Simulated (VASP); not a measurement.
# SrCuSi (P6_3/mmc) in VASP: notebook

The runs below take SrCuSi through single point, with PBEsol.

Everything below comes from runs of VASP 6.6.1. Logs are shortened: lines on timing, memory, paths and dates and some standing lists are left out, and cuts for length are marked.

### 1 The crystal as given

Symmetry: P6_3/mmc, No. 194, hexagonal system. The conventional cell has a = 4.053 Å, b = 4.053 Å, c = 9.260 Å, α = 90.00°, β = 90.00°, γ = 120.00°. Sr (site symmetry -3m) has 6 Si at 3.29 Å and 6 Cu at 3.29 Å as nearest neighbours. Around Si (site symmetry -6m2) lie 3 Cu at 2.34 Å. Cu (site symmetry -6m2) has 3 Si at 2.34 Å as nearest neighbours.

The cell comes from a database or a generator and needn't be the stable form of this composition.

### 2 Single point, PBEsol

File INCAR:

```
SYSTEM = SrCuSi
ALGO     = Fast           ! electronic algorithm
EDIFF    = 1E-6           ! SCF threshold, eV
ENCUT    = 520            ! plane-wave cutoff, eV
GGA      = PS             ! functional
ISIF     = 2              ! what is computed and relaxed
ISMEAR   = 0              ! smearing method
LASPH    = .True.         ! aspherical terms in the spheres
LCHARG   = .True.         ! write CHGCAR
LELF     = .True.         ! ELF
LREAL    = .False.        ! projectors in reciprocal space
LVHAR    = .True.       
LWAVE    = .False.        ! write WAVECAR
NBANDS   = 34             ! bands
NELM     = 100            ! most SCF steps
PREC     = Accurate       ! precision mode
SIGMA    = 0.1            ! smearing width, eV
```

File KPOINTS:

```
k-points
0
Gamma
  12 12 4
  0 0 0
```

File POSCAR:

```
SrCuSi
1.0
    4.0534000890      0.0000000000      0.0000000000
   -2.0267000445      3.5103474488      0.0000000000
    0.0000000000      0.0000000000      9.2596917379
Sr Si Cu
2 2 2
Direct
    0.0000000000      0.0000000000      0.5000000000
    0.0000000000      0.0000000000      0.0000000000
    0.6666666667      0.3333333333      0.7500000000
    0.3333333333      0.6666666667      0.2500000000
    0.6666666667      0.3333333333      0.2500000000
    0.3333333333      0.6666666667      0.7500000000
```

Potentials or basis: VASP PAW PBE potentials, release 64 (Sr_sv, Si, Cu).

On the command line:

```bash
$ cat potpaw_PBE.64/Sr_sv/POTCAR potpaw_PBE.64/Si/POTCAR potpaw_PBE.64/Cu/POTCAR > POTCAR
$ mpirun -np 1 vasp_std > vasp.out
```

OUTCAR:

```text
SYSTEM = SrCuSi
   EDIFF = 1E-6
   ENCUT = 520
   GGA = PS
   ISIF = 2
   ISMEAR = 0
   LASPH = .True.
   LREAL = .False.
   NELM = 100
   PREC = Accurate

 ion  position               nearest neighbor table
   1  0.000  0.000  0.500-   3 3.29   4 3.29   5 3.29   6 3.29   3 3.29   5 3.29   4 3.29   6 3.29
                             3 3.29   5 3.29   4 3.29   6 3.29   2 4.63   2 4.63
   2  0.000  0.000  0.000-   3 3.29   4 3.29   5 3.29   6 3.29   3 3.29   5 3.29   4 3.29   6 3.29
                             3 3.29   5 3.29   4 3.29   6 3.29   1 4.63   1 4.63
   3  0.667  0.333  0.750-   6 2.34   6 2.34   6 2.34   1 3.29   2 3.29   1 3.29   2 3.29   1 3.29
                             2 3.29
   4  0.333  0.667  0.250-   5 2.34   5 2.34   5 2.34   1 3.29   2 3.29   2 3.29   1 3.29   2 3.29
                             1 3.29
   5  0.667  0.333  0.250-   4 2.34   4 2.34   4 2.34   1 3.29   2 3.29   1 3.29   2 3.29   1 3.29
                             2 3.29
   6  0.333  0.667  0.750-   3 2.34   3 2.34   3 2.34   1 3.29   2 3.29   2 3.29   1 3.29   2 3.29
                             1 3.29

  LATTYP: Found a hexagonal cell.
 ALAT       =     4.0534000890
 C/A-ratio  =     2.2844257992

  Lattice vectors:

 A1 = (   4.0534000890,   0.0000000000,   0.0000000000)
 A2 = (  -2.0267000445,   3.5103474488,   0.0000000000)
 A3 = (   0.0000000000,   0.0000000000,   9.2596917379)

Analysis of symmetry for initial positions (statically):
=====================================================================
 Subroutine PRICEL returns:
 Original cell was already a primitive cell.

 Routine SETGRP: Setting up the symmetry group for a
 hexagonal supercell.

 Subroutine GETGRP returns: Found 24 space group operations
 (whereof 12 operations were pure point group operations)
 out of a pool of 24 trial point group operations.

The static configuration has the point symmetry D_3d.
 The point group associated with its full space group is D_6h.

Analysis of symmetry for dynamics (positions and initial velocities):
=====================================================================
 Subroutine PRICEL returns:
 Original cell was already a primitive cell.

 Routine SETGRP: Setting up the symmetry group for a
 hexagonal supercell.

 Subroutine GETGRP returns: Found 24 space group operations
 (whereof 12 operations were pure point group operations)
 out of a pool of 24 trial point group operations.

The dynamic configuration has the point symmetry D_3d.
 The point group associated with its full space group is D_6h.

 Subroutine INISYM returns: Found 24 space group operations
[... 111 lines left out ...]
   ISIF   =      2    stress and relaxation
   ISYM   =      2    0-nonsym 1-usesym 2-fastsym
   POTIM  = 0.5000    time-step for ionic-motion
   TEBEG  =    0.0;   TEEND  =   0.0 temperature during run
   PSTRESS=    0.0 pullay stress
   NELECT =      50.0000    total number of electrons
   NUPDOWN=      -1.0000    fix difference up-down
   EMIN   =  10.00;   EMAX   =-10.00  energy-range for DOS
   EFERMI =   0.00;   METHOD = LEGACY
   ISMEAR =     0;   SIGMA  =   0.10  broadening in eV -4-tet -1-fermi 0-gaus
   EFERMI_NEDOS =   21; number of points for ismear=-14 and -15
   IALGO  =     68    algorithm
   IMIX   =      4    mixing-type and parameters
     AMIX     =   0.40;   BMIX     =  1.00
     AMIX_MAG =   1.60;   BMIX_MAG =  1.00
  volume/ion in A,a.u.               =      21.96       148.19
  Fermi-wavevector in a.u.,A,eV,Ry     =   1.185249  2.239795 19.113659  1.404814
  Thomas-Fermi vector in A             =   2.321446
   LORBIT       =      0    0 simple, 1 ext, 2 COOP (PROOUT), +10 PAW based schemes
   GGA     = PS    functional components
   LHFCALC =     F    Hartree Fock is set to
   AEXX    =    0.0000 exact exchange contribution
   IVDW    =     0    specifies the selected vdW correction
   LEPSILON=     F    determine dielectric tensor
   LRPA    =     F    only Hartree local field effects (RPA)
 non-spin polarized calculation
 RMM-DIIS sequential band-by-band and
 Gauss-broadening in eV      SIGMA  =   0.10
  energy-cutoff  :      520.00
  volume of cell :      131.75
 maximum number of plane-waves:      3578
   NGX = 15   NGY = 15   NGZ = 35

 number of electron      50.0000041 magnetization

 Free energy of the ion-electron system (eV)
  ---------------------------------------------------
  ext. energy  EPLUGINS =         0.00000000
  ---------------------------------------------------
  free energy    TOTEN  =       -25.88016020 eV

  energy without entropy =      -25.85926223  energy(sigma->0) =      -25.86971122

 E-fermi :   4.1361     XC(G=0):  -9.9529

 val. band max:        4.1310531295   @ k =   0.1667   0.0000   0.5000
 cond. band min:       4.1481692622   @ k =   0.3333   0.3333   0.2500
 fundamental gap:      0.0171161327
 Fermi energy:         4.1361030185

 k-point     1 :       0.0000    0.0000    0.0000
  band No.  band energies     occupation
      1     -30.4639      2.00000
      2     -30.4615      2.00000
      3     -12.6381      2.00000
      4     -12.5177      2.00000
      5     -12.4470      2.00000
      6     -12.4470      2.00000
[... 877 lines left out ...]
     33       9.5547      0.00000
     34      10.0066      0.00000

 [... further k-points ...]

------------------------ aborting loop because EDIFF is reached ----------------------------------------

  FORCE on cell =-STRESS in cart. coord.  units (eV):
  Direction    XX          YY          ZZ          XY          YZ          ZX
  --------------------------------------------------------------------------------------
  -------------------------------------------------------------------------------------
  Total        0.4579039      0.4579039      0.3320169      0.0000000      0.0000000      0.0000000
  in kB        5.5682513      5.5682513      4.0374263      0.0000000      0.0000000      0.0000000
  external PRESSURE =       5.0579763 kB  Pullay stress =       0.0000000 kB

 VOLUME and BASIS-vectors are now :
 -----------------------------------------------------------------------------
  energy-cutoff  :      520.00
  volume of cell :      131.75
      direct lattice vectors                 reciprocal lattice vectors
     4.053400089  0.000000000  0.000000000     0.246706463  0.142436043  0.000000000
    -2.026700045  3.510347449  0.000000000     0.000000000  0.284872086  0.000000000
     0.000000000  0.000000000  9.259691738     0.000000000  0.000000000  0.107994956

 POSITION                                       TOTAL-FORCE (eV/Angst)
 -----------------------------------------------------------------------------------
      0.00000      0.00000      4.62985         0.000000      0.000000     -0.000000
      0.00000      0.00000      0.00000         0.000000      0.000000     -0.000000
      2.02670      1.17012      6.94477        -0.000000      0.000000     -0.000000
     -0.00000      2.34023      2.31492         0.000000     -0.000000     -0.000000
      2.02670      1.17012      2.31492        -0.000000     -0.000000     -0.000000
     -0.00000      2.34023      6.94477         0.000000      0.000000      0.000000
 -----------------------------------------------------------------------------------
    total drift:                                0.000000     -0.000000      0.000000

  FREE ENERGIE OF THE ION-ELECTRON SYSTEM (eV)
  ---------------------------------------------------
  free  energy   TOTEN  =       -25.8801601966 eV

  energy  without entropy=      -25.8592622347  energy(sigma->0) =      -25.86971122
```

OSZICAR:

```text
N       E                     dE             d eps       ncg     rms          rms(c)
DAV:   1     0.438828091821E+03    0.43883E+03   -0.21447E+04  3876   0.160E+03
DAV:   2     0.173211915707E+02   -0.42151E+03   -0.40361E+03  3920   0.372E+02
[... 23 lines left out ...]
RMM:  26    -0.258801564905E+02   -0.33507E-05   -0.26008E-05  5913   0.191E-02    0.547E-02
RMM:  27    -0.258801595867E+02   -0.30962E-05   -0.18632E-05  5425   0.189E-02    0.524E-02
RMM:  28    -0.258801629171E+02   -0.33304E-05   -0.10266E-05  5339   0.132E-02    0.536E-02
RMM:  29    -0.258801616961E+02    0.12210E-05   -0.47907E-06  4062   0.863E-03    0.487E-02
RMM:  30    -0.258801596662E+02    0.20299E-05   -0.32448E-06  3912   0.102E-02    0.380E-02
RMM:  31    -0.258801601966E+02   -0.53036E-06   -0.12296E-06  3319   0.760E-03
   1 F= -.25880160E+02 E0= -.25869711E+02  d E =-.208980E-01
```

stdout:

```text
POSCAR found type information on POSCAR SrSiCu
 POSCAR found :  3 types and       6 ions
 scaLAPACK will be used
 -----------------------------------------------------------------------------
|                                                                             |
|                                                                             |
|     You enforced a specific xc type in the INCAR file but a different       |
|     I HOPE YOU KNOW WHAT YOU ARE DOING!                                     |
|                                                                             |
 -----------------------------------------------------------------------------

 LDA part: xc-table for (Slater+PW92), standard interpolation
 POSCAR, INCAR and KPOINTS ok, starting setup
 FFT: planning ... GRIDC
 FFT: planning ... GRID_SOFT
 FFT: planning ... GRID
 WAVECAR not read
 entering main loop
WARNING in EDDRMM: call to ZHEGV failed, returncode =   8  4     23
WARNING in EDDRMM: call to ZHEGV failed, returncode =   6  3     27
WARNING in EDDRMM: call to ZHEGV failed, returncode =   8  4     31
WARNING in EDDRMM: call to ZHEGV failed, returncode =   8  4     11
WARNING in EDDRMM: call to ZHEGV failed, returncode =   8  4     10
WARNING in EDDRMM: call to ZHEGV failed, returncode =   6  3     15
```

It took 8 min on 1 thread of Intel Xeon Platinum 8488C (Sapphire Rapids), shared host; peak memory 0.4 GiB.

What came out:

```
Free energy            : -25.8802 eV
Pressure               : 0.5 GPa
Band gap on the k mesh : none (metal or under the smearing width)
```

Stress tensor (GPa, compression positive):
```
0.56 0.00 0.00
0.00 0.56 0.00
0.00 0.00 0.40
```

Caveat: the PAW data sets were made with another functional, which shifts forces and pressure a little.

### 3 Single point, PBEsol

This run uses another cell than the first one, of 22.60 Å³/atom, 1.029 times its volume.

File INCAR:

```
SYSTEM = SrCuSi
PREC = Accurate
ENCUT = 520
EDIFF = 1E-6
ISMEAR = 0
SIGMA = 0.1
LREAL = .False.
LASPH = .True.
NELM = 100
ALGO = Normal
ISIF = 2
LWAVE = .False.
LCHARG = .False.
GGA = PS
NBANDS = 34
```

File KPOINTS:

```
Automatic mesh
0
Gamma
  6 6 2
  0 0 0
```

File POSCAR:

```
SrCuSi
1.0
    4.0888435948      0.0000000000      0.0000000000
   -2.0444217974      3.5410424252      0.0000000000
    0.0000000000      0.0000000000      9.3650195400
Sr Si Cu
2 2 2
Direct
    0.0000000000      0.0000000000      0.5000000000
    0.0000000000      0.0000000000      0.0000000000
    0.6666666700      0.3333333300      0.7500000000
    0.3333333300      0.6666666700      0.2500000000
    0.6666666700      0.3333333300      0.2500000000
    0.3333333300      0.6666666700      0.7500000000
```

Potentials or basis: VASP PAW PBE potentials, release 64 (Sr_sv, Si, Cu).

On the command line:

```bash
$ cat potpaw_PBE.64/Sr_sv/POTCAR potpaw_PBE.64/Si/POTCAR potpaw_PBE.64/Cu/POTCAR > POTCAR
$ mpirun -np 1 vasp_std > vasp.out
```

Wall time 60 s (1 thread of Intel Xeon 6975P-C (Granite Rapids), shared host); peak memory 0.27 GiB.

It converged, with:

- Free energy: -25.7906 eV
- Pressure: -1.5 GPa
- Band gap on the k mesh: none (metal or under the smearing width)

Stress tensor (GPa, compression positive):
```
-1.43  0.00  0.00
 0.00 -1.43  0.00
 0.00  0.00 -1.51
```

Levels at points of the mesh, in eV from the Fermi level:
| k point | band 21 | band 22 | band 23 | band 24 | band 25 | band 26 | band 27 | band 28 | band 29 | band 30 |
| --- | --- | --- | --- | --- | --- | --- | --- | --- | --- | --- |
| (0.00, 0.00, 0.00) | -2.67 | -0.48 | 1.02 | 1.34 | 1.34 | 2.21 | 2.21 | 3.43 | 3.43 | 3.60 |
| (0.50, 0.00, 0.00) | -2.77 | -2.62 | -0.51 | -0.41 | -0.16 | 0.09 | 0.39 | 1.33 | 3.65 | 3.91 |
| (0.00, 0.00, 0.50) | -1.93 | -1.93 | 1.67 | 1.67 | 1.67 | 1.67 | 2.52 | 2.52 | 3.96 | 3.96 |
| (0.50, 0.00, 0.50) | -2.71 | -2.71 | -0.23 | -0.23 | -0.20 | -0.20 | 0.92 | 0.92 | 2.95 | 2.95 |

Caveat: the PAW data sets were made with another functional, which shifts forces and pressure a little.

### 4 Single point, PBEsol ((0 0 1) slab cut from the bulk)

File INCAR:

```
PREC = Accurate
ENCUT = 520
EDIFF = 1E-6
ISMEAR = 0
SIGMA = 0.1
LREAL = F
LASPH = T
NELM = 100
ALGO = Fast
ISIF = 2
LWAVE = F
LCHARG = F
LDIPOL = T
IDIPOL = 3
DIPOL = 0.5 0.5 0.500
GGA = PS
NBANDS = 56
```

File KPOINTS:

```
Automatic mesh
0
Gamma
  9 9 1
```

File POSCAR:

```
Sr3Cu4Si4
1.0
    4.0534000890      0.0000000000      0.0000000000
   -2.0267000445      3.5103474488      0.0000000000
    0.0000000000      0.0000000000     28.8895376068
Si Cu Sr
4 4 3
Direct
    0.3333333333      0.6666666667      0.2596095549
    0.6666666667      0.3333333333      0.4198698516
    0.3333333333      0.6666666667      0.5801301484
    0.6666666667      0.3333333333      0.7403904451
    0.6666666667      0.3333333333      0.2596095549
    0.3333333333      0.6666666667      0.4198698516
    0.6666666667      0.3333333333      0.5801301484
    0.3333333333      0.6666666667      0.7403904451
    0.0000000000      0.0000000000      0.3397397033
    0.0000000000      0.0000000000      0.5000000000
    0.0000000000      0.0000000000      0.6602602967
```

Potentials or basis: VASP PAW PBE potentials, release 64 (Si, Cu, Sr_sv).

On the command line:

```bash
$ cat potpaw_PBE.64/Si/POTCAR potpaw_PBE.64/Cu/POTCAR potpaw_PBE.64/Sr_sv/POTCAR > POTCAR
$ mpirun -np 1 vasp_std > vasp.out
```

Wall time 12 min (1 thread of Intel Xeon 6975P-C (Granite Rapids), shared host); peak memory 0.62 GiB.

It converged, with:

```
Free energy            : -45.9079 eV
Largest force          : 0.110 eV/Å
Band gap on the k mesh : none (metal or under the smearing width)
```

Forces in eV/Å, atoms in the order of the input:
```
Si   0.000  0.000  0.110
Si   0.000  0.000 -0.037
Si   0.000  0.000  0.037
Si   0.000  0.000 -0.110
Cu   0.000  0.000 -0.004
Cu   0.000  0.000 -0.020
Cu   0.000  0.000  0.020
Cu   0.000  0.000  0.004
Sr   0.000  0.000 -0.021
Sr   0.000  0.000  0.000
Sr   0.000  0.000  0.021
```

Levels at points of the mesh, in eV from the Fermi level:
```tsv
k point	band 42	band 43	band 44	band 45	band 46	band 47	band 48	band 49
(0.00, 0.00, 0.00)	1.40	1.49	1.61	1.61	1.98	1.98	2.25	2.25
```

Caveat: the PAW data sets were made with another functional, which shifts forces and pressure a little.

### 5 Single point, PBEsol ((0 0 1) slab, atoms relaxed)

File INCAR:

```
SYSTEM = Sr3Cu4Si4
  PREC = Accurate
  ENCUT = 520
  EDIFF = 1E-6
  ISMEAR = 0
  SIGMA = 0.1
  LREAL = .FALSE.
  LASPH = .TRUE.
  NELM = 100
  ALGO = Fast
  ISIF = 2
  LWAVE = .FALSE.
  LCHARG = .FALSE.
  LDIPOL = .TRUE.
  IDIPOL = 3
  DIPOL = 0.5 0.5 0.500
  GGA = PS
  NBANDS = 56
```

File KPOINTS:

```
regular mesh
0
G
  9 9 1
  0 0 0
```

File POSCAR:

```
Sr3Cu4Si4
1.0
    4.0534000890      0.0000000000      0.0000000000
   -2.0267000445      3.5103474488      0.0000000000
    0.0000000000      0.0000000000     28.8895376068
Si Cu Sr
4 4 3
Direct
    0.3333333333      0.6666666667      0.2632682877
    0.6666666667      0.3333333333      0.4203970675
    0.3333333333      0.6666666667      0.5796029323
    0.6666666667      0.3333333333      0.7367317162
    0.6666666667      0.3333333333      0.2626983714
    0.3333333333      0.6666666667      0.4204096203
    0.6666666667      0.3333333333      0.5795903802
    0.3333333333      0.6666666667      0.7373016216
    0.0000000000      0.0000000000      0.3413255612
    0.0000000000      0.0000000000      0.4999999986
    0.0000000000      0.0000000000      0.6586744429
```

On the command line:

```bash
$ cat potpaw_PBE.64/Si/POTCAR potpaw_PBE.64/Cu/POTCAR potpaw_PBE.64/Sr_sv/POTCAR > POTCAR
$ mpirun -np 1 vasp_std > vasp.out
```

Run time: 12 min. Hardware: 1 thread of Intel Xeon 6975P-C (Granite Rapids), shared host; peak memory 0.61 GiB.

The run converged. Its results:

```
Free energy            : -45.9154 eV
Largest force          : 0.036 eV/Å
Band gap on the k mesh : none (metal or under the smearing width)
```

Forces on the atoms (eV/Å):
```
Si   0.000  0.000  0.013
Si   0.000  0.000 -0.004
Si   0.000  0.000  0.004
Si   0.000  0.000 -0.013
Cu   0.000  0.000 -0.036
Cu   0.000  0.000  0.001
Cu   0.000  0.000 -0.001
Cu   0.000  0.000  0.036
Sr   0.000  0.000  0.005
Sr   0.000  0.000  0.000
Sr   0.000  0.000 -0.005
```

Levels at points of the mesh, in eV from the Fermi level:
```csv
k point,band 43,band 44,band 45,band 46,band 47,band 48
"(0.00, 0.00, 0.00)",1.56,1.56,1.57,1.95,1.95,2.24
```

Caveat: the PAW data sets were made with another functional, which shifts forces and pressure a little.

### 6 Summary

| potentials or basis | cell | k mesh | dipole correction | gap on the mesh (eV) | pressure (GPa) | largest force (eV/Å) |
| --- | --- | --- | --- | --- | --- | --- |
| VASP PAW PBE potentials, release 64 (Sr_sv, Si, Cu) | P6_3/mmc, 21.96 Å³/atom | 12 × 12 × 4 | no | none | 0.5 | - |
| VASP PAW PBE potentials, release 64 (Sr_sv, Si, Cu) | P6_3/mmc, 22.6 Å³/atom | 6 × 6 × 2 | no | none | -1.5 | - |
| VASP PAW PBE potentials, release 64 (Si, Cu, Sr_sv) | (0 0 1) slab cut from the bulk | 9 × 9 × 1 | yes | none | - | 0.11 |
| VASP PAW PBE potentials, release 64 (Si, Cu, Sr_sv) | (0 0 1) slab, atoms relaxed | 9 × 9 × 1 | yes | none | - | 0.04 |

Alike in all rows: task single point; level PBEsol; no spin polarisation; cutoff (eV) 520; smearing gaussian 0.1 eV.

Caveats: the PAW data sets were made with another functional, which shifts forces and pressure a little.

Absolute energies hang on the potentials; compare differences alone.
